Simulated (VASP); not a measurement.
## CuRh2S4 (Cuprorhodsite): energy above the fitted minimum against volume, fitted and tested on a withheld row

System: CuRh2S4 (Cuprorhodsite), 2 Cu, 4 Rh and 8 S in the cell, space group Fd-3m. From the study “CuRh2S4 (Cuprorhodsite) with PBEsol: from relaxation to properties”.

Method: Birch-Murnaghan fit, PBEsol; plane waves and PAW (VASP 6.6.1). Spin-orbit coupling is left out; it would split some degenerate bands. The k-sampling is coarse for a metal, so the Fermi level, pressures and the shape of the cell carry errors. Magnetism was not tested. No search among competing phases was made, and a listed structure need not be the one stable at ambient conditions. All values are for a static lattice at zero temperature.

The table, with one value held back:

| volume (Å³/atom) | energy above the fitted minimum (eV/atom) |
| --- | --- |
| 15.373 | 0.03366 |
| 15.7 | 0.01503 |
| 16.027 | 0.00415 |
| 16.354 | 0.00003 |
| 16.681 | 0.00213 |
| 17.008 | 0.00944 |
| 17.335 | ? |

Choose a law, fit it, and give the withheld energy above the fitted minimum (volume = 17.335 Å³/atom).

**Law.** Energy against volume follows the Birch–Murnaghan form, which is a polynomial in the Eulerian strain: third order, a cubic in t = (V/16.354)^(−2/3) − 1. In symbols, E = c0 + c1 t + c2 t² + c3 t³, with energy above the fitted minimum in eV/atom.

**Fit.** Least squares on 6 rows gives c0 = 8.0666e-5, c1 = 0.0673216, c2 = 16.9368 and c3 = 9.73301.

| volume (Å³/atom) | t | computed | fit | computed − fit |
| --- | --- | --- | --- | --- |
| 15.373 | 0.042102 | 0.03366 | 0.033663 | -0.000003 |
| 15.7 | 0.027581 | 0.01503 | 0.015026 | 0.000004 |
| 16.027 | 0.013556 | 0.00415 | 0.004130 | 0.000020 |
| 16.354 | 0 | 0.00003 | 0.000081 | -0.000051 |
| 16.681 | -0.013112 | 0.00213 | 0.002088 | 0.000042 |
| 17.008 | -0.025802 | 0.00944 | 0.009452 | -0.000012 |

The slope vanishes at t = -0.001991, so the minimum lies at V = 16.354 × (1 + t)^(−3/2) = 16.4 Å³/atom. There B = V d²E/dV² = (4/9)(1 + t)² (d²E/dt²) / V = 146 GPa.

**Prediction.** At volume = 17.335 Å³/atom, t = -0.038092, so the law predicts 0.021554 eV/atom. The computed value is 0.02167 eV/atom, 0.000116 above the prediction. The row lies beyond the fitted rows, so this is an extrapolation. The miss is 4.1 times the rms residual of the fit, 0.000029.

Wall times in the study that this comes from, which may hold more runs than are used here (VASP, PBEsol, CuRh2S4, 14 atoms, cutoff 400 eV), all on 8 MPI ranks of Intel Xeon 6975P-C (Granite Rapids), shared host:

| run | k-mesh | runs | wall time |
| --- | --- | --- | --- |
| cell relaxation | 4×4×4 | 2 | 35 s to 2.2 min each |
| SCF | 4×4×4 | 9 | 26 to 34 s each |
| SCF and bands | 4×4×4 | 1 | 3.3 min |
| SCF and DOS | 5×5×5 | 1 | 41 s |
| SCF and field gradients | 4×4×4 | 1 | 31 s |

[Hosts, paths, dates, database ids (printed as entryN), source tags and the programs' standing remarks are cut or masked in the printed files.]

[A measured line is paired with the nearest computed mode of its activity, which favours agreement.]

[In band tables of VASP the shares of atoms and orbitals are scaled to a sum of 1 inside the atoms' spheres.]
